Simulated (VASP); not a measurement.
# Si30P (a cell with a defect) in VASP: notebook

The runs below take Si30P (a cell with a defect) through single point, with PBE.

All numbers are computed with VASP 6.6.1; they aren't measurements. Logs are shortened: lines on timing, memory, paths and dates and some standing lists are left out, and cuts for length are marked.

## 1. The cell of the first run

The cell holds a defect, 31 atoms: a = 9.474 Å, b = 9.474 Å, c = 9.474 Å, α = 109.47°, β = 109.47°, γ = 109.47°.

## 2. Single point, PBE

File INCAR:

```
PREC = Accurate
ENCUT = 400
EDIFF = 1E-6
ISMEAR = 0
SIGMA = 0.01
LREAL = Auto
LASPH = T
NELM = 120
ALGO = Normal
ISIF = 2
LWAVE = F
LCHARG = F
GGA = PE
NELECT = 124.0
NBANDS = 84
GGA_COMPAT = F
```

File KPOINTS:

```
Automatic mesh
0
Gamma
  1 1 1
  0.25 0.25 0.25
```

File POSCAR:

```
Si30P
1.0
   -5.4700139511      5.4700139511      5.4700139511
    5.4700139511     -5.4700139511      5.4700139511
    5.4700139511      5.4700139511     -5.4700139511
Si P
30 1
Direct
    0.0022462104      0.0016895121      0.2509070062
    0.0028566254      0.2511538885      0.0029891296
   -0.0025259058      0.4992876440      0.7484065006
   -0.0028408092      0.7480183691      0.4997787605
    0.2496370956     -0.0003744035     -0.0004718656
    0.2510350678      0.2502937406      0.7485703317
    0.2514130984      0.7485168803      0.2499120771
    0.5012609712     -0.0016586035      0.7495950758
    0.5055805635      0.2597600815      0.4997508977
    0.5060336360      0.4997040770      0.2598047057
    0.4997286038      0.7480957267     -0.0033216877
    0.7497983347      0.0001134299      0.4998318359
    0.7489485201      0.2507884493      0.2511243822
    0.7499393198      0.4999213168      0.0001132998
    0.7461380133      0.7397596055      0.7398058157
   -0.0000869178      0.0005092892      0.4996939440
   -0.0074793430      0.2464752505      0.2474513882
   -0.0001033464      0.4994147062      0.0007379344
    0.0002969135      0.7495855266      0.7501216896
    0.2537568513      0.0054893797      0.2529650488
    0.2539433837      0.2532269194      0.0055993511
    0.2449219643      0.4986728311      0.7527777255
    0.2461971012      0.7575918605      0.4997039314
    0.4989772842     -0.0014535793     -0.0011328803
    0.5006023875      0.2523004501      0.7465909134
    0.5008325298      0.7462620288      0.2517446217
    0.7488651435     -0.0056863039      0.7478441882
    0.7496234756      0.2496182013      0.4996926257
    0.7498820121      0.4993246618      0.2494301463
    0.7481477094      0.7474375722     -0.0060252769
    0.4939362293      0.5001061725      0.4998379460
```

Potentials or basis: VASP PAW PBE potentials, release 64 (Si, P).

The run is started by

```console
$ cat potpaw_PBE.64/Si/POTCAR potpaw_PBE.64/P/POTCAR > POTCAR
$ mpirun -np 1 vasp_std > vasp.out
```

OUTCAR:

```text
PREC = Accurate
   ENCUT = 400
   EDIFF = 1E-6
   ISMEAR = 0
   LREAL = Auto
   LASPH = T
   NELM = 120
   ISIF = 2
   GGA = PE
   NELECT = 124.0

 ion  position               nearest neighbor table
   1  0.002  0.002  0.251-  17 2.36  20 2.36  16 2.37  30 2.42
   2  0.003  0.251  0.003-  21 2.36  17 2.36  18 2.37  27 2.42
   3  0.997  0.499  0.748-  22 2.33  28 2.36  19 2.36  18 2.38
   4  0.997  0.748  0.500-  23 2.33  29 2.36  19 2.36  16 2.38
   5  0.250  1.000  1.000-  19 2.36  24 2.37  20 2.37  21 2.37
   6  0.251  0.250  0.749-  22 2.36  25 2.36  16 2.37  21 2.42
[... 8 lines left out ...]
  15  0.746  0.740  0.740-  31 2.31  19 2.35  30 2.38  27 2.38
  16  1.000  0.001  0.500-   6 2.37   1 2.37  12 2.37   4 2.38
  17  0.993  0.246  0.247-  13 2.33   1 2.36   2 2.36
  18  1.000  0.499  0.001-  14 2.37   7 2.37   2 2.37   3 2.38
  19  0.000  0.750  0.750-  15 2.35   4 2.36   3 2.36   5 2.36
  20  0.254  0.005  0.253-   1 2.36   5 2.37   9 2.38   7 2.42
  21  0.254  0.253  0.006-   2 2.36   5 2.37  10 2.38   6 2.42
  22  0.245  0.499  0.753-   3 2.33   6 2.36  11 2.36
  23  0.246  0.758  0.500-   4 2.33   7 2.36   8 2.36
  24  0.499  0.999  0.999-   5 2.37   8 2.37  11 2.37  13 2.38
  25  0.501  0.252  0.747-   6 2.36  14 2.37   9 2.38   8 2.42
  26  0.501  0.746  0.252-   7 2.36  12 2.37  10 2.38  11 2.42
  27  0.749  0.994  0.748-   8 2.36  12 2.37  15 2.38   2 2.42
  28  0.750  0.250  0.500-   9 2.35  13 2.36   3 2.36  12 2.36
  29  0.750  0.499  0.249-  10 2.35   4 2.36  13 2.36  14 2.36
  30  0.748  0.747  0.994-  11 2.36  14 2.37  15 2.38   1 2.42
  31  0.494  0.500  0.500-  10 2.31  15 2.31   9 2.32

  LATTYP: Found a body centered cubic cell.
 ALAT       =    10.9400279022

  Lattice vectors:

 A1 = (  -5.4700139511,   5.4700139511,   5.4700139511)
 A2 = (   5.4700139511,  -5.4700139511,   5.4700139511)
 A3 = (   5.4700139511,   5.4700139511,  -5.4700139511)

Analysis of symmetry for initial positions (statically):
=====================================================================
 Subroutine PRICEL returns:
 Original cell was already a primitive cell.

 Routine SETGRP: Setting up the symmetry group for a
 body centered cubic supercell.

 Subroutine GETGRP returns: Found  1 space group operations
 (whereof  1 operations were pure point group operations)
 out of a pool of 48 trial point group operations.

The static configuration has the point symmetry C_1 .

Analysis of symmetry for dynamics (positions and initial velocities):
=====================================================================
 Subroutine PRICEL returns:
 Original cell was already a primitive cell.

 Routine SETGRP: Setting up the symmetry group for a
 body centered cubic supercell.

 Subroutine GETGRP returns: Found  1 space group operations
 (whereof  1 operations were pure point group operations)
 out of a pool of 48 trial point group operations.

The dynamic configuration has the point symmetry C_1 .

 Subroutine INISYM returns: Found  1 space group operations
 (whereof  1 operations are pure point group operations),
 and found     1 'primitive' translations

----------------------------------------------------------------------------------------

                                     Primitive cell

  volume of cell :     654.6743

  direct lattice vectors                    reciprocal lattice vectors
    -5.470013951  5.470013951  5.470013951     0.000000000  0.091407445  0.091407445
     5.470013951 -5.470013951  5.470013951     0.091407445  0.000000000  0.091407445
     5.470013951  5.470013951 -5.470013951     0.091407445  0.091407445  0.000000000

  length of vectors
     9.474342081  9.474342081  9.474342081     0.129269649  0.129269649  0.129269649

  position of ions in fractional coordinates (direct lattice)
     0.002246210  0.001689512  0.250907006
     0.002856625  0.251153888  0.002989130
     0.997474094  0.499287644  0.748406501
     0.997159191  0.748018369  0.499778760
     0.249637096  0.999625597  0.999528134
     0.251035068  0.250293741  0.748570332
[... 23 lines left out ...]
     0.748147709  0.747437572  0.993974723
     0.493936229  0.500106172  0.499837946

  ion indices of the primitive-cell ions
   primitive index   ion index
                 1           1
                 2           2
                 3           3
                 4           4
                 5           5
                 6           6
[... 23 lines left out ...]
                30          30
                31          31

----------------------------------------------------------------------------------------

 KPOINTS: Automatic mesh

Automatic generation of k-mesh.
 Grid dimensions read from file:
 generate k-points for:    1    1    1

 Generating k-lattice:

  Cartesian coordinates                     Fractional coordinates (reciprocal lattice)
     0.000000000  0.091407445  0.091407445     1.000000000  0.000000000  0.000000000
     0.091407445  0.000000000  0.091407445     0.000000000  1.000000000  0.000000000
     0.091407445  0.091407445  0.000000000     0.000000000  0.000000000  1.000000000

  Length of vectors
     0.129269649  0.129269649  0.129269649

  Shift w.r.t. Gamma in fractional coordinates (k-lattice)
     0.250000000  0.250000000  0.250000000

 Subroutine IBZKPT returns following result:
 ===========================================

 Found      1 irreducible k-points:

 Following reciprocal coordinates:
            Coordinates               Weight
  0.250000  0.250000  0.250000      2.000000
   k-points           NKPTS =      1   k-points in BZ     NKDIM =      1   number of bands    NBANDS=     84
   number of dos      NEDOS =    301   number of ions     NIONS =     31
   total plane-waves  NPLWV = 262144
   dimension x,y,z NGX =    64 NGY =   64 NGZ =   64
   dimension x,y,z NGXF=   128 NGYF=  128 NGZF=  128
   ions per type =              30   1
   NGX,Y,Z   is equivalent  to a cutoff of  11.23, 11.23, 11.23 a.u.
   NGXF,Y,Z  is equivalent  to a cutoff of  22.46, 22.46, 22.46 a.u.
 SYSTEM =  unknown system
   PREC   = accura    normal or accurate (medium, high low for compatibility)
   ISTART =      0    job   : 0-new  1-cont  2-samecut
   ICHARG =      2    charge: 1-file 2-atom 10-const
   ISPIN  =      1    spin polarized calculation?
   LNONCOLLINEAR =      F non collinear calculations
   LSORBIT =      F    spin-orbit coupling
   LASPH  =      T    aspherical Exc in radial PAW
   ENCUT  =  400.0 eV  29.40 Ry    5.42 a.u.  15.45 15.45 15.45*2*pi/ulx,y,z
   NELM   =    120;   NELMIN=  2; NELMDL= -5     # of ELM steps
   EDIFF  = 0.1E-05   stopping-criterion for ELM
   LREAL  =      T    real-space projection
   EDIFFG = 0.1E-04   stopping-criterion for IOM
   NSW    =      0    number of steps for IOM
   IBRION =     -1    ionic relax: 0-MD 1-quasi-New 2-CG
   NFREE  =      0    steps in history (QN), initial steepest desc. (CG)
   ISIF   =      2    stress and relaxation
   ISYM   =      2    0-nonsym 1-usesym 2-fastsym
   POTIM  = 0.5000    time-step for ionic-motion
   TEBEG  =    0.0;   TEEND  =   0.0 temperature during run
   PSTRESS=    0.0 pullay stress
   NELECT =     124.0000    total number of electrons
   NUPDOWN=      -1.0000    fix difference up-down
   EMIN   =  10.00;   EMAX   =-10.00  energy-range for DOS
   EFERMI =   0.00;   METHOD = LEGACY
   ISMEAR =     0;   SIGMA  =   0.01  broadening in eV -4-tet -1-fermi 0-gaus
   EFERMI_NEDOS =   21; number of points for ismear=-14 and -15
   IALGO  =     38    algorithm
   IMIX   =      4    mixing-type and parameters
     AMIX     =   0.40;   BMIX     =  1.00
     AMIX_MAG =   1.60;   BMIX_MAG =  1.00
  volume/ion in A,a.u.               =      21.12       142.51
  Fermi-wavevector in a.u.,A,eV,Ry     =   0.940171  1.776666 12.026488  0.883922
  Thomas-Fermi vector in A             =   2.067556
   LORBIT       =      0    0 simple, 1 ext, 2 COOP (PROOUT), +10 PAW based schemes
   GGA     = PE    functional components
   LHFCALC =     F    Hartree Fock is set to
   AEXX    =    0.0000 exact exchange contribution
   IVDW    =     0    specifies the selected vdW correction
   LEPSILON=     F    determine dielectric tensor
   LRPA    =     F    only Hartree local field effects (RPA)
 non-spin polarized calculation
 Gauss-broadening in eV      SIGMA  =   0.01
  energy-cutoff  :      400.00
  volume of cell :      654.67
 maximum number of plane-waves:     11872
 NGX is ok and might be reduce to    64
   NGX = 31   NGY = 31   NGZ = 31

 number of electron     123.9999993 magnetization

 Free energy of the ion-electron system (eV)
  ---------------------------------------------------
  ext. energy  EPLUGINS =         0.00000000
  ---------------------------------------------------
  free energy    TOTEN  =      -168.85943757 eV

  energy without entropy =     -168.85943757  energy(sigma->0) =     -168.85943757

 E-fermi :   5.2600     XC(G=0):  -9.1539

 val. band max:        5.2007663154   @ k =   0.2500   0.2500   0.2500
 cond. band min:       5.8233040629   @ k =   0.2500   0.2500   0.2500
 fundamental gap:      0.6225377475
 Fermi energy:         5.2600220961

 k-point     1 :       0.2500    0.2500    0.2500
  band No.  band energies     occupation
      1      -6.2708      2.00000
      2      -5.6871      2.00000
      3      -5.6826      2.00000
      4      -5.5444      2.00000
      5      -4.7032      2.00000
      6      -3.8795      2.00000
[... 66 lines left out ...]
     73       7.0610      0.00000
     74       7.0843      0.00000
 [bands above 74 left out]

------------------------ aborting loop because EDIFF is reached ----------------------------------------

  FORCE on cell =-STRESS in cart. coord.  units (eV):
  Direction    XX          YY          ZZ          XY          YZ          ZX
  --------------------------------------------------------------------------------------
  -------------------------------------------------------------------------------------
  Total      -12.1741183    -12.1395954    -11.8227450     -4.5518956      4.4251679     -4.4500880
  in kB      -29.7935879    -29.7091005    -28.9336759    -11.1398048     10.8296655    -10.8906523
  external PRESSURE =     -29.4787881 kB  Pullay stress =       0.0000000 kB

 VOLUME and BASIS-vectors are now :
 -----------------------------------------------------------------------------
  energy-cutoff  :      400.00
  volume of cell :      654.67
      direct lattice vectors                 reciprocal lattice vectors
    -5.470013951  5.470013951  5.470013951     0.000000000  0.091407445  0.091407445
     5.470013951 -5.470013951  5.470013951     0.091407445  0.000000000  0.091407445
     5.470013951  5.470013951 -5.470013951     0.091407445  0.091407445  0.000000000

 POSITION                                       TOTAL-FORCE (eV/Angst)
 -----------------------------------------------------------------------------------
      1.36942      1.37551     -1.35094        -0.003345      0.007329     -0.002871
      1.37454     -1.34184      1.37309        -0.003624     -0.008420      0.003685
      1.36871      6.81888      4.09351         0.002105     -0.003046      0.001221
      1.37099      4.09660      6.81235         0.005354     -0.006716      0.008926
      9.56988      1.36499      1.36605        -0.010387     -0.003923     -0.002899
      4.09064      4.09875     -1.35241        -0.006822      0.009681     -0.001533
[... 23 lines left out ...]
      5.43317      5.44094      2.74382         0.003377     -0.002531      0.002786
      2.76787      2.70037      2.70331        -0.011520      0.011547      0.001770
 -----------------------------------------------------------------------------------
    total drift:                               -0.006665     -0.002008     -0.003788

  FREE ENERGIE OF THE ION-ELECTRON SYSTEM (eV)
  ---------------------------------------------------
  free  energy   TOTEN  =      -168.8594375692 eV

  energy  without entropy=     -168.8594375692  energy(sigma->0) =     -168.85943757
```

Run time: 2.3 min. Hardware: 1 thread of Intel Xeon (Emerald Rapids), shared host; peak memory 0.52 GiB.

What came out:

- Free energy: -168.8594 eV
- Largest force: 0.023 eV/Å

Forces on the atoms (eV/Å):
```
Si  -0.003  0.007 -0.003
Si  -0.004 -0.008  0.004
Si   0.002 -0.003  0.001
Si   0.005 -0.007  0.009
Si  -0.010 -0.004 -0.003
Si  -0.007  0.010 -0.002
Si  -0.006 -0.011  0.011
Si   0.011  0.005  0.006
Si   0.007 -0.004  0.013
Si   0.005  0.005 -0.001
Si   0.005  0.009  0.004
Si  -0.004 -0.002  0.005
Si   0.002 -0.002  0.000
Si   0.001  0.003 -0.002
Si  -0.006 -0.005 -0.006
Si  -0.002  0.001 -0.001
Si  -0.007 -0.011 -0.003
Si  -0.004  0.005  0.003
Si   0.001 -0.002  0.001
Si   0.007  0.004 -0.006
Si   0.003 -0.003 -0.001
Si   0.012 -0.001  0.000
Si  -0.006  0.008 -0.020
Si  -0.005  0.001  0.006
Si  -0.004 -0.006 -0.004
Si   0.001 -0.005 -0.005
Si   0.007  0.004 -0.002
Si   0.004 -0.002 -0.003
Si   0.002  0.004 -0.004
Si   0.003 -0.003  0.003
P   -0.012  0.012  0.002
```

Levels at points of the mesh, in eV from the Fermi level:
```tsv
k point	band 59	band 60	band 61	band 62	band 63	band 64	band 65	band 66
(0.25, 0.25, 0.25)	-0.71	-0.71	-0.66	-0.06	0.56	0.56	1.42	1.59
```

Caveat: the k points lie up to 0.81 Å⁻¹ apart, too coarse for converged energies, forces and pressures; the cell carries a net charge on a neutralising background, which shifts energy and pressure; the cell is charged against a uniform background, so pressure and absolute levels hang on convention.

## 3. Single point, PBE, collinear spin

File INCAR:

```
SYSTEM = Si30P
ALGO = Normal ; EDIFF = 1E-6
ENCUT = 400 ; GGA = PE
GGA_COMPAT = .False. ; ISIF = 2
ISMEAR = -1 ; ISPIN = 2
LASPH = .True. ; LCHARG = .False.
LORBIT = 11 ; LREAL = Auto
LWAVE = .False. ; MAGMOM = 0.02 0.02 0.01 0 0.01 0.03 0.03 0.02 0 0 0.02 0 0.01 0.01 0 0 0.1 0 0.01 0.02 0.01 0.11 0.13 0 0.02 0.01 0.01 0 0.01 0 0
NBANDS = 88 ; NELECT = 127.0
NELM = 200 ; NUPDOWN = 1.0
PREC = Accurate ; SIGMA = 0.01
```

File KPOINTS:

```
k-points
0
Gamma
  1 1 1
  0 0 0
```

File POSCAR:

```
Si30P
1.0
   -5.4700139511      5.4700139511      5.4700139511
    5.4700139511     -5.4700139511      5.4700139511
    5.4700139511      5.4700139511     -5.4700139511
Si P
30 1
Direct
   -0.0017972916      0.0059009681      0.2509355832
    0.0026417944      0.2548444409      0.0155781586
    0.0046790708      0.5006961988      0.7525485412
    0.0103798095      0.7536913587      0.5014150475
    0.2507102786      0.0019547870      0.0012185845
    0.2492053461      0.2566359043      0.7538278204
    0.2514834483      0.7575607941      0.2620567741
    0.4900404568     -0.0050247692      0.7400352324
    0.5035776361      0.2604262814      0.5019415144
    0.5068051472      0.5034852329      0.2597420371
    0.4880109906      0.7397555528     -0.0128972575
    0.7499156990      0.0021230247      0.5016403119
    0.7531035834      0.2502128017      0.2509415703
    0.7508843474      0.5023405637      0.0021435012
    0.7497599982      0.7456165338      0.7440743303
    0.0004362328      0.0002218855      0.5021355367
    0.0191027387      0.2723917993      0.2817007871
    0.0035966803      0.5046479182      0.0054886139
    0.0027667719      0.7506117816      0.7490747237
    0.2503241588      0.0057682504      0.2524155207
    0.2511920016      0.2539743921      0.0067374044
    0.2387406156      0.4903451226      0.7201702457
    0.2491374558      0.7244890601      0.4996009690
    0.4995228902     -0.0001418967     -0.0026608573
    0.4990820174      0.2540119571      0.7509396485
    0.4968640874      0.7503633540      0.2500667321
    0.7482818276      0.0015256862      0.7529781561
    0.7500588642      0.2529520372      0.5019361289
    0.7545359125      0.5034732745      0.2542688355
    0.7464026470      0.7495453459     -0.0028642886
    0.5002442652      0.5040803283      0.5021499147
```

Potentials or basis: VASP PAW PBE potentials, release 64 (Si, P).

The run is started by

```console
$ cat potpaw_PBE.64/Si/POTCAR potpaw_PBE.64/P/POTCAR > POTCAR
$ mpirun -np 1 vasp_gam > vasp.out
```

Run time: 78 s. Hardware: 1 thread of Intel Xeon 8481C, shared host; peak memory 0.74 GiB.

The run converged. Its results:

| Property | Result |
| --- | --- |
| Free energy | -149.7249 eV |
| Largest force | 0.617 eV/Å |
| Net moment | 1.00 μB per cell |
| Site moments | Si +0.02, +0.01, +0.00, -0.01, +0.10, -0.00, +0.11 (each value once); P +0.00 μB |
| Valence electrons inside the program's atomic spheres | Si 1.68, 1.67, 1.69, 1.70, 1.66, 1.64, 1.65 (each value once); P 2.52 |

Forces on the atoms (eV/Å):
```
Si  -0.132  0.379 -0.063
Si  -0.087 -0.034  0.443
Si  -0.166 -0.195  0.057
Si  -0.159  0.143 -0.342
Si  -0.181  0.038 -0.011
Si  -0.397  0.125 -0.034
Si  -0.579  0.158  0.048
Si  -0.162  0.594  0.038
Si  -0.037  0.028 -0.026
Si  -0.114 -0.151 -0.033
Si   0.004  0.072  0.477
Si  -0.064  0.078  0.185
Si   0.196  0.149  0.059
Si  -0.026  0.205 -0.008
Si   0.187  0.098 -0.040
Si   0.415 -0.360  0.196
Si   0.475  0.004 -0.180
Si   0.362 -0.050 -0.122
Si   0.214  0.212  0.035
Si   0.070 -0.317 -0.038
Si   0.043  0.222 -0.010
Si  -0.001 -0.461 -0.201
Si   0.142 -0.167 -0.130
Si   0.111 -0.297 -0.112
Si   0.337 -0.104 -0.048
Si   0.303  0.113 -0.127
Si  -0.176 -0.282 -0.118
Si  -0.286  0.232 -0.014
Si  -0.270 -0.196  0.039
Si  -0.278 -0.070 -0.014
P    0.257 -0.163  0.094
```

Caveat: the k points lie up to 0.81 Å⁻¹ apart, too coarse for converged energies, forces and pressures; the cell carries a net charge on a neutralising background, which shifts energy and pressure; the cell is charged against a uniform background, so pressure and absolute levels hang on convention; the total moment is fixed, so each spin has its own Fermi level and the state may be an excited one.

[end of part 1 of 2]
